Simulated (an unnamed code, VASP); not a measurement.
**Si in VASP and in the unnamed code**

The input INCAR:

```
SYSTEM = Si
ALGO = Normal ; EDIFF = 1E-6
ENCUT = 520 ; GGA = PE
ISIF = 2 ; ISMEAR = 0
LASPH = .True. ; LCHARG = .False.
LREAL = .False. ; LWAVE = .False.
NBANDS = 11 ; NELM = 60
PREC = Accurate ; SIGMA = 0.15
```

File KPOINTS:

```
k-points
0
Gamma
  20 20 20
  0 0 0
```

Contents of POSCAR:

```
Si
1.0
   -2.3713723045      2.3713723045      1.3292653899
    2.3713723045     -2.3713723045      1.3292653899
    2.3713723045      2.3713723045     -1.3292653899
Si
2
Direct
    0.0924280219      0.5924280219      0.4105446100
    0.5000000000      0.5000000000      0.0000000000
```

Input for the unnamed code:

```yaml
crystal:
  lattice:
    - [-2.3713723045, 2.3713723045, 1.3292653899]
    - [2.3713723045, -2.3713723045, 1.3292653899]
    - [2.3713723045, 2.3713723045, -1.3292653899]
  atoms:
    - { symbol: Si, position: [0.0924280219, 0.5924280219, 0.41054461] }
    - { symbol: Si, position: [0.5, 0.5, 0.0] }
basis:
  ecutwfc: 420
kpoints:
  mp_grid: { grid: [20, 20, 20] }
hamiltonian:
  xc: pbe
scf:
  occupations: { method: gaussian, width: 0.15 }
output:
  forces: true
  stress: true
  eigenvalues: true
```

Alike in both runs: task single point; functional PBE; k mesh 20 × 20 × 20; occupations gaussian, width 0.15 eV; no spin polarisation.

|  | VASP | unnamed code |
| --- | --- | --- |
| version | VASP 6.6.1 | unnamed code |
| potentials or method | VASP PAW PBE potentials, release 64 (Si), cutoff 520 eV | scalar-relativistic, plane waves, PAW |
| valence electrons in the cell | 8 | 8 |

```tsv
	VASP	unnamed code	unnamed code less VASP
gap on the k mesh at the Fermi level (eV)	none	none	-
pressure (GPa)	8.7	8.7	+0.09
traceless stress, the component that is largest in VASP (GPa)	12.01	12.07	+0.066
rms of the force components (eV/Å)	1.459	1.466	+0.0072
```

Atom by atom the forces differ by 0.008 eV/Å (rms over components). A gap of «none» marks a metal or a gap that the smearing closes.

Time and hardware:

- unnamed code: 126 s of wall time on 1 thread of an AMD EPYC (Zen 3), started by `dft run input.yaml --threads 1 --pin off --max-ram 2560MiB --backend cpu --events-out ev --progress --plain --runs-dir out`.

Each run was timed once on a shared host, so it is rough. A run may also have computed things that aren't shown. The unnamed code was a development build.
